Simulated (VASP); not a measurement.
## SbAs: cell size and functional

Aim: relax SbAs at several levels of theory and compare the cells. The starting structure is a computed structure from the Materials Project. The first relaxation on each setting starts from this cell expanded by 3 % in volume.

Method: Kohn-Sham DFT with plane waves and PAW; PBEsol, LDA, PBE, PBEsol + D3(BJ), r2SCAN, r2SCAN + rVV10, optB86b-vdW and RPBE, in VASP 6.6.1.

### Step 1. Set-up

Symmetry: R3m, No. 160, trigonal system. Conventional cell: a = 4.065 Å, b = 4.065 Å, c = 11.150 Å, α = 90.00°, β = 90.00°, γ = 120.00°. Nearest to Sb lie 6 As at 2.73 to 3.30 Å. As has 6 Sb at 2.73 to 3.30 Å nearest. Farther neighbours are not listed.

Coordinates:

```xyz
2
Lattice="2.0327 1.1736 3.7166 -2.0327 1.1736 3.7166 0.0000 -2.3472 3.7166" Properties=species:S:1:pos:R:3 pbc="T T T"
Sb    0.0000    0.0000    8.5954
As    0.0000    0.0000    2.5544
```

### Step 2. Relaxation with PBEsol

PBEsol restores the gradient expansion of exchange and is tuned for the cells of solids. This run starts from the cell of an earlier relaxation, which isn't shown; the restart sets up the plane waves anew.

INCAR

```
SYSTEM = SbAs
PREC = Accurate
ENCUT = 450
EDIFF = 1E-06
NELM = 100
ISMEAR = 1
SIGMA = 0.15
LREAL = .FALSE.
ALGO = Normal
GGA = PS
NBANDS = 11
LORBIT = 11
LWAVE = .FALSE.
LCHARG = .FALSE.
KPAR = 4
IBRION = 2
NSW = 50
ISIF = 3
EDIFFG = -0.004
```

POSCAR

```
SbAs
1.0
    2.0305588057      1.1723436731      3.5002471791
   -2.0305588057      1.1723436731      3.5002471791
    0.0000000000     -2.3446873460      3.5002471791
Sb As
1 1
Direct
    0.7656552609      0.7656552609      0.7656552609
    0.2343467391      0.2343467391      0.2343467391
```

KPOINTS

```
Automatic mesh
0
Gamma
14 14 14
0 0 0
```

The projector-augmented-wave data sets are Sb and As (PBE family, release 64).

Launch:

```sh
> mpirun -np 4 vasp_std
```

The program printed:

```text
[banner, memory and clock lines left out]
running    4 mpi-ranks, on    1 nodes
 distrk:  each k-point on    1 cores,    4 groups
 distr:  one band on    1 cores,    1 groups

 POSCAR found type information on POSCAR SbAs
 POSCAR found :  2 types and       2 ions
|                                                                             |
|               ----> ADVICE to this user running VASP <----                  |
|                                                                             |
|     You enforced a specific xc type in the INCAR file but a different       |
|     [... a line on the potential file left out ...]
|     I HOPE YOU KNOW WHAT YOU ARE DOING!                                     |
|                                                                             |

 LDA part: xc-table for (Slater+PW92), standard interpolation
 POSCAR, INCAR and KPOINTS ok, starting setup
 FFT: planning ... GRIDC
 FFT: planning ... GRID_SOFT
 FFT: planning ... GRID
 WAVECAR not read
 entering main loop
       N       E                     dE             d eps       ncg     rms          rms(c)
DAV:   1     0.299397302151E+02    0.29940E+02   -0.35662E+03  6336   0.655E+02
DAV:   2    -0.796978291027E+01   -0.37910E+02   -0.36568E+02  8666   0.110E+02
DAV:   3    -0.974816848529E+01   -0.17784E+01   -0.17648E+01  7604   0.267E+01
DAV:   4    -0.976213534809E+01   -0.13967E-01   -0.13963E-01  7255   0.275E+00
DAV:   5    -0.976225321919E+01   -0.11787E-03   -0.11787E-03  7395   0.278E-01    0.310E+00
DAV:   6    -0.969657256340E+01    0.65681E-01   -0.22572E-01  6699   0.164E+00    0.188E+00
DAV:   7    -0.969098164048E+01    0.55909E-02   -0.28739E-02  7440   0.843E-01    0.664E-01
DAV:   8    -0.968957874114E+01    0.14029E-02   -0.34612E-03  6777   0.283E-01    0.814E-02
DAV:   9    -0.968955832006E+01    0.20421E-04   -0.52294E-04  6981   0.121E-01    0.455E-02
DAV:  10    -0.968955902140E+01   -0.70134E-06   -0.25990E-05  7500   0.329E-02    0.214E-02
DAV:  11    -0.968955836868E+01    0.65272E-06   -0.14322E-05  6900   0.156E-02    0.363E-03
DAV:  12    -0.968955816759E+01    0.20109E-06   -0.10326E-06  3714   0.632E-03
   1 F= -.96895582E+01 E0= -.96897661E+01  d E =-.968956E+01
 curvature:   0.00 expect dE= 0.000E+00 dE for cont linesearch  0.000E+00
 trial: gam= 0.00000 g(F)=  0.123E-05 g(S)=  0.356E-06 ort = 0.000E+00 (trialstep = 0.100E+01)
 search vector abs. value=  0.158E-05
 reached required accuracy - stopping structural energy minimisation
```

Elapsed: 26 s, on 4 MPI ranks of AMD EPYC 7R43, shared host; peak memory 1 GiB.

The logs omit lines about the potential files and the build; timing stands in the text.

OUTCAR, selected parts (step 2):

```text
ion  position               nearest neighbor table
   1  0.766  0.766  0.766-   2 2.74   2 2.74   2 2.74   2 3.13   2 3.13   2 3.13
   2  0.234  0.234  0.234-   1 2.74   1 2.74   1 2.74   1 3.13   1 3.13   1 3.13

  LATTYP: Found a trigonal (rhomboedric) cell.
 ALAT       =     4.2129905134
 COS(alpha) =     0.5353989618

 Subroutine GETGRP returns: Found  6 space group operations
 (whereof  6 operations were pure point group operations)

The static configuration has the point symmetry C_3v.

 Found    288 irreducible k-points:

   k-points           NKPTS =    288   k-points in BZ     NKDIM =    288   number of bands    NBANDS=     11

   dimension x,y,z NGX =    30 NGY =   30 NGZ =   30
   dimension x,y,z NGXF=    60 NGYF=   60 NGZF=   60

   ENCUT  =  450.0 eV  33.07 Ry    5.75 a.u.   7.29  7.29  7.29*2*pi/ulx,y,z

   NELECT =      10.0000    total number of electrons

 k-points in reciprocal lattice and weights: Automatic mesh
   0.00000000  0.00000000  0.00000000       0.000
   0.07142857  0.00000000  0.00000000       0.002
   0.14285714 -0.00000000 -0.00000000       0.002
   0.21428571  0.00000000  0.00000000       0.002
   0.28571429  0.00000000 -0.00000000       0.002
   0.35714286  0.00000000 -0.00000000       0.002
   0.42857143  0.00000000  0.00000000       0.002
   0.50000000  0.00000000  0.00000000       0.001
   0.07142857  0.07142857  0.00000000       0.002
[...]
-0.42857143  0.50000000  0.42857143       0.002
   0.50000000  0.50000000  0.50000000       0.000

 average (electrostatic) potential at core
       1 -86.2652       2 -48.1534

 E-fermi :   6.6554

 k-point     1 :       0.0000    0.0000    0.0000
  band No.  band energies     occupation
      1      -7.2003      2.00000
      2       1.5552      2.00000
      3       4.5536      2.00000
      4       4.7562      2.00000
      5       4.7562      2.00000
      6       9.1769     -0.00000
      7       9.8600      0.00000
      8       9.8600      0.00000
      9      12.2898      0.00000
     10      12.2898      0.00000
    ...

 k-point     2 :       0.0714    0.0000    0.0000
  band No.  band energies     occupation
      1      -7.1391      2.00000
      2       1.2697      2.00000
      3       4.5757      2.00000
      4       4.7424      2.00000
      5       4.8734      2.00000
      6       9.1315     -0.00000
      7       9.6746      0.00000
      8       9.6920      0.00000
      9      12.0001      0.00000
     10      12.2885      0.00000
    ...

 k-point     3 :       0.1429   -0.0000   -0.0000
  band No.  band energies     occupation
      1      -6.9565      2.00000
      2       0.5676      2.00000
      3       4.5806      2.00000
      4       4.7082      2.00000
      5       5.1572      2.00000
      6       8.9017     -0.00000
      7       9.2146     -0.00000
      8       9.2415     -0.00000
      9      11.7148      0.00000
     10      12.2990      0.00000
    ...

  Total       -0.0026058     -0.0026058      0.0010841     -0.0000000      0.0000000      0.0000000
  in kB       -0.0835091     -0.0835091      0.0347420     -0.0000000      0.0000000      0.0000000
  external PRESSURE =      -0.0440920 kB  Pullay stress =       0.0000000 kB

  energy-cutoff  :      450.00
  volume of cell :       49.99
      direct lattice vectors                 reciprocal lattice vectors
     2.030558806  1.172343673  3.500247179     0.246237636  0.142165365  0.095231370
    -2.030558806  1.172343673  3.500247179    -0.246237636  0.142165365  0.095231370
     0.000000000 -2.344687346  3.500247179     0.000000000 -0.284330731  0.095231370

 POSITION                                       TOTAL-FORCE (eV/Angst)
 -----------------------------------------------------------------------------------
      0.00000      0.00000      8.03995         0.000000      0.000000      0.003568
      0.00000      0.00000      2.46081         0.000000     -0.000000     -0.003568
 -----------------------------------------------------------------------------------
    total drift:                                0.000000     -0.000000     -0.000072

  FREE ENERGIE OF THE ION-ELECTRON SYSTEM (eV)
  ---------------------------------------------------
  free  energy   TOTEN  =        -9.6895581676 eV

  energy  without entropy=       -9.6901819954  energy(sigma->0) =       -9.68976611

 reached required accuracy - stopping structural energy minimisation

 total charge
# of ion       s       p       d       tot
------------------------------------------
    1        1.230   1.095   0.046   2.371
    2        1.292   1.382   0.038   2.713
--------------------------------------------------
tot          2.522   2.477   0.084   5.084

[... 3 further parts left out ...]
```

The PAW data sets were made with PBE, which is usual practice but a small mismatch for other functionals. The run keeps the 6 symmetry operations of its start, so it cannot find a distortion of lower symmetry.

With PBEsol the relaxed cell holds 24.997 Å³ an atom, -6.02 % against the starting cell, with a = 4.061 Å and c = 10.501 Å.

### Step 3. Relaxation with LDA

LDA, the lowest rung, knows the local density alone. This run starts from the cell of an earlier relaxation, which isn't shown; the restart sets up the plane waves anew.

Changes to INCAR since step 2:

```diff
@@ -9,3 +9,3 @@
 ALGO = Normal
-GGA = PS
+GGA = CA
 NBANDS = 11
```

POSCAR

```
SbAs
1.0
    2.0184953772      1.1653788494      3.4704883600
   -2.0184953772      1.1653788494      3.4704883600
    0.0000000000     -2.3307576987      3.4704883600
Sb As
1 1
Direct
    0.7654238182      0.7654238182      0.7654238182
    0.2345781818      0.2345781818      0.2345781818
```

KPOINTS is that of step 2.

PAW data sets: Sb and As (LDA family, release 64).

Launch:

```sh
> mpirun -np 4 vasp_std
```

The program printed:

```text
[banner, memory and clock lines left out]
running    4 mpi-ranks, on    1 nodes
[...]
LDA part: xc-table for (Slater(with rela. corr.)+CA(PZ))
 , standard interpolation
 POSCAR, INCAR and KPOINTS ok, starting setup
[...]
entering main loop
       N       E                     dE             d eps       ncg     rms          rms(c)
DAV:   1     0.313451389453E+02    0.31345E+02   -0.36205E+03  6336   0.661E+02
DAV:   2    -0.849572597413E+01   -0.39841E+02   -0.38802E+02  8869   0.111E+02
DAV:   3    -0.102999213896E+02   -0.18042E+01   -0.17943E+01  7606   0.271E+01
DAV:   4    -0.103139174242E+02   -0.13996E-01   -0.13992E-01  7184   0.284E+00
[...]
DAV:  10    -0.102263795264E+02   -0.42497E-06   -0.26004E-05  7329   0.332E-02    0.244E-02
DAV:  11    -0.102263792100E+02    0.31642E-06   -0.14336E-05  6873   0.147E-02    0.444E-03
DAV:  12    -0.102263791503E+02    0.59703E-07   -0.10682E-06  3582   0.630E-03
   1 F= -.10226379E+02 E0= -.10226593E+02  d E =-.102264E+02
[...]
N       E                     dE             d eps       ncg     rms          rms(c)
DAV:   1    -0.102263832616E+02   -0.40516E-05   -0.10300E-04  6552   0.491E-02    0.919E-03
DAV:   2    -0.102263805465E+02    0.27151E-05   -0.38228E-06  6843   0.110E-02    0.489E-03
DAV:   3    -0.102263794384E+02    0.11081E-05   -0.18723E-06  4245   0.680E-03    0.981E-04
DAV:   4    -0.102263793973E+02    0.41093E-07   -0.17708E-07  3213   0.261E-03
   2 F= -.10226379E+02 E0= -.10226592E+02  d E =-.246986E-06
 trial-energy change:   -0.000000  1 .order   -0.000000   -0.000004    0.000003
 step:   0.5749(harm=  0.5749)  dis= 0.00001  next Energy=   -10.226380 (dE=-0.107E-05)
 reached required accuracy - stopping structural energy minimisation
```

It took 33 s on 4 MPI ranks; peak memory 0.92 GiB.

Parts of OUTCAR (step 3):

```text
  Total       -0.0053045     -0.0053045     -0.0056745     -0.0000000     -0.0000000      0.0000000
  in kB       -0.1734201     -0.1734201     -0.1855177     -0.0000000     -0.0000000      0.0000000
  external PRESSURE =      -0.1774526 kB  Pullay stress =       0.0000000 kB

 POSITION                                       TOTAL-FORCE (eV/Angst)
 -----------------------------------------------------------------------------------
     -0.00000      0.00000      7.97001        -0.000000      0.000000      0.002106
     -0.00000      0.00000      2.44257         0.000000     -0.000000     -0.002106
 -----------------------------------------------------------------------------------
    total drift:                                0.000000      0.000000      0.000023

  FREE ENERGIE OF THE ION-ELECTRON SYSTEM (eV)
  ---------------------------------------------------
  free  energy   TOTEN  =       -10.2263793973 eV

  energy  without entropy=      -10.2270186033  energy(sigma->0) =      -10.22659247

[... 2 parts as in an earlier step ...]

[... 2 further parts left out ...]
[key lines of the parts left out:]
E-fermi :   6.9528
```

With LDA the relaxed cell holds 24.503 Å³ an atom, -7.88 % against the starting cell, with a = 4.038 Å and c = 10.413 Å. That is -1.98 % from PBEsol.

### Step 4. Relaxation with PBE

PBE, the usual starting point, adds the gradient of the density.

Changes to INCAR since step 3:

```diff
@@ -9,3 +9,3 @@
 ALGO = Normal
-GGA = CA
+GGA = PE
 NBANDS = 11
```

POSCAR

```
SbAs
1.0
    2.0528413133      1.1852084849      3.7533946567
   -2.0528413133      1.1852084849      3.7533946567
    0.0000000000     -2.3704169696      3.7533946567
Sb As
1 1
Direct
    0.7709015900      0.7709015900      0.7709015900
    0.2291004100      0.2291004100      0.2291004100
```

KPOINTS is that of step 3.

Potentials, in the order of the species: Sb and As (PBE family, release 64).

Launch:

```sh
> mpirun -np 4 vasp_std
```

The program printed:

```text
[banner, memory and clock lines left out]
running    4 mpi-ranks, on    1 nodes
[...]
LDA part: xc-table for (Slater+PW92), standard interpolation
 POSCAR, INCAR and KPOINTS ok, starting setup
[...]
entering main loop
       N       E                     dE             d eps       ncg     rms          rms(c)
DAV:   1     0.305756675494E+02    0.30576E+02   -0.35164E+03  6336   0.648E+02
DAV:   2    -0.705377978186E+01   -0.37629E+02   -0.36267E+02  8619   0.107E+02
DAV:   3    -0.887652271333E+01   -0.18227E+01   -0.18126E+01  7636   0.266E+01
DAV:   4    -0.889133765649E+01   -0.14815E-01   -0.14813E-01  7174   0.287E+00
[...]
DAV:  10    -0.882449692215E+01   -0.17584E-04   -0.46256E-05  7370   0.427E-02    0.180E-02
DAV:  11    -0.882450218060E+01   -0.52584E-05   -0.19855E-05  7086   0.211E-02    0.313E-03
DAV:  12    -0.882450227461E+01   -0.94011E-07   -0.16016E-06  5535   0.799E-03
   1 F= -.88245023E+01 E0= -.88246410E+01  d E =-.882450E+01
[... from here on, the cycles between the ionic steps are left out ...]
   2 F= -.88256501E+01 E0= -.88258042E+01  d E =-.114786E-02
   3 F= -.88256502E+01 E0= -.88258041E+01  d E =-.114796E-02
   4 F= -.88267477E+01 E0= -.88269360E+01  d E =-.109748E-02
   5 F= -.88279240E+01 E0= -.88281562E+01  d E =-.227381E-02
   6 F= -.88280583E+01 E0= -.88282984E+01  d E =-.240802E-02
   7 F= -.88282980E+01 E0= -.88285496E+01  d E =-.239757E-03
   8 F= -.88283013E+01 E0= -.88285523E+01  d E =-.243069E-03
   9 F= -.88283193E+01 E0= -.88285728E+01  d E =-.180019E-04
  10 F= -.88283621E+01 E0= -.88286152E+01  d E =-.607538E-04
[...]
reached required accuracy - stopping structural energy minimisation
```

Run time: 2 min. Hardware: 4 MPI ranks; peak memory 1.2 GiB; 8.1 min of CPU time.

OUTCAR, selected parts (step 4):

```text
  Total        0.0008115      0.0008115      0.0006827      0.0000000      0.0000000      0.0000000
  in kB        0.0243343      0.0243343      0.0204710      0.0000000      0.0000000      0.0000000
  external PRESSURE =       0.0230465 kB  Pullay stress =       0.0000000 kB

 POSITION                                       TOTAL-FORCE (eV/Angst)
 -----------------------------------------------------------------------------------
     -0.00000      0.00000      8.43737         0.000000     -0.000000     -0.001011
     -0.00000      0.00000      2.53355        -0.000000      0.000000      0.001011
 -----------------------------------------------------------------------------------
    total drift:                               -0.000000     -0.000000     -0.000330

  FREE ENERGIE OF THE ION-ELECTRON SYSTEM (eV)
  ---------------------------------------------------
  free  energy   TOTEN  =        -8.8283620752 eV

  energy  without entropy=       -8.8291214037  energy(sigma->0) =       -8.82861518

[... 2 parts as in an earlier step ...]

[... 2 further parts left out ...]
[key lines of the parts left out:]
E-fermi :   6.0560
```

Logs of long relaxations may skip ionic steps without a mark.

With PBE the relaxed cell holds 26.716 Å³ an atom, +0.44 % against the starting cell, with a = 4.107 Å and c = 10.971 Å. That is +6.88 % from PBEsol.

### Step 5. Relaxation with PBEsol + D3(BJ)

D3 with Becke-Johnson damping keeps a finite attraction at short range. This run starts from the cell of an earlier relaxation, which isn't shown; the restart sets up the plane waves anew.

Changes to INCAR since step 4:

```diff
@@ -9,3 +9,4 @@
 ALGO = Normal
-GGA = PE
+GGA = PS
+IVDW = 12
 NBANDS = 11
```

POSCAR

```
SbAs
1.0
    2.0075212310      1.1590429232      3.4026290638
   -2.0075212310      1.1590429232      3.4026290638
    0.0000000000     -2.3180858462      3.4026290638
Sb As
1 1
Direct
    0.7630553292      0.7630553292      0.7630553292
    0.2369466708      0.2369466708      0.2369466708
```

KPOINTS is that of step 4.

Launch:

```sh
> mpirun -np 4 vasp_std
```

The program printed:

```text
[banner, memory and clock lines left out]
running    4 mpi-ranks, on    1 nodes
[...]
[... a notice as in an earlier step ...]

 LDA part: xc-table for (Slater+PW92), standard interpolation
 POSCAR, INCAR and KPOINTS ok, starting setup
[...]
entering main loop
       N       E                     dE             d eps       ncg     rms          rms(c)
DAV:   1     0.302945317196E+02    0.30295E+02   -0.36296E+03  6336   0.660E+02
DAV:   2    -0.801275190091E+01   -0.38307E+02   -0.37117E+02  8631   0.112E+02
DAV:   3    -0.972818121034E+01   -0.17154E+01   -0.16966E+01  7675   0.262E+01
DAV:   4    -0.974058379234E+01   -0.12403E-01   -0.12400E-01  7114   0.263E+00
[...]
DAV:  10    -0.966723253522E+01    0.86162E-06   -0.25595E-05  7485   0.332E-02    0.223E-02
DAV:  11    -0.966723110914E+01    0.14261E-05   -0.15250E-05  6909   0.160E-02    0.393E-03
DAV:  12    -0.966723093448E+01    0.17466E-06   -0.10332E-06  3681   0.644E-03
   1 F= -.10558683E+02 E0= -.10558857E+02  d E =-.105587E+02
[...]
reached required accuracy - stopping structural energy minimisation
```

The job ended after 24 s (4 MPI ranks; peak memory 0.95 GiB; 92 s of CPU time).

Parts of OUTCAR (step 5):

```text
 Edisp (eV)   -0.89145

  Total       0.00283     0.00283    -0.00521    -0.00000    -0.00000     0.00000
  in kB       0.09530     0.09530    -0.17564    -0.00000    -0.00000     0.00000
  external pressure =        0.00 kB  Pullay stress =        0.00 kB

 POSITION                                       TOTAL-FORCE (eV/Angst)
 -----------------------------------------------------------------------------------
      0.00000      0.00000      7.78918         0.000000     -0.000000     -0.003548
      0.00000      0.00000      2.41872         0.000000      0.000000      0.003548
 -----------------------------------------------------------------------------------
    total drift:                               -0.000000     -0.000000     -0.000216

  FREE ENERGIE OF THE ION-ELECTRON SYSTEM (eV)
  ---------------------------------------------------
  free  energy   TOTEN  =       -10.5586832678 eV

  energy  without entropy=      -10.5592037363  energy(sigma->0) =      -10.55885676

[... 2 parts as in an earlier step ...]

[... 2 further parts left out ...]
[key lines of the parts left out:]
E-fermi :   7.2320
```

With PBEsol + D3(BJ) the relaxed cell holds 23.752 Å³ an atom, -10.70 % against the starting cell, with a = 4.015 Å and c = 10.208 Å. That is -4.98 % from PBEsol.

(Continued in part 2 of 2.)

[Lines on the potential files, build, host, timing and source positions are cut from VASP's logs without a mark.]

[Logs are printed without paths, hosts, clocks, repeated set-up lines and the standing remarks that a program may print on its own settings, such as how far it seeks lower states.]

[Hosts, paths, dates, database ids (printed as entryN), source tags and the programs' standing remarks are cut or masked in the printed files.]
